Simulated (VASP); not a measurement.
# BaHg under changes of volume

One of the cells (37.215 Å³/atom); the others are scaled copies at fixed shape and fractional positions:

```
Hg Ba
1.0
     4.20643    0.00000    0.00000
     0.00000    4.20643    0.00000
     0.00000    0.00000    4.20643
Hg Ba
1 1
Direct
  0.50000 0.50000 0.50000
  0.00000 0.00000 0.00000
```

The cell comes from a database or a generator and needn't be the stable form of this composition.

```yaml
Program: VASP 6.6.1
Functional: PBE
Potentials_or_basis: VASP PAW PBE potentials, release 64 (Hg, Ba_sv)
Cutoff: 520 eV
k_mesh: 7 × 7 × 7
Occupations: fermi-dirac, width 0.05 eV
Spin: no spin polarisation
```

```csv
volume (Å³/atom),energy over the lowest point (meV/atom),pressure (GPa)
34.296,?,?
35.025,14.87,1.9
35.755,7.27,1.3
37.215,0.11,0.2
37.944,0.00,-0.2
38.674,1.86,-0.6
```

Question: What does the run at 34.296 Å³/atom give?

Answer: Energy over the lowest point 25.56 meV/atom; pressure 2.7 GPa.

Worked out: A Birch-Murnaghan fit of order 3 (a polynomial in V^(-2/3)) to the other rows has its minimum at 37.62 Å³/atom with B0 = V·E''(V) = 24 GPa and B' = 4.8. It gives 25.57 meV/atom at 34.296 Å³/atom, against the run's 25.56, and -dE/dV = 2.7 GPa, against 2.7.

Energies are extrapolated to zero smearing.

Timing: 6 timed runs behind this (PBE equation of state; inputs of 2 atoms) took 10 to 18 s of wall time each (median 13 s), on one MPI rank of Intel Xeon 6975P-C (Granite Rapids). Launch command: `mpirun -np 1 vasp_std > vasp.out`. The hosts were shared with other jobs.
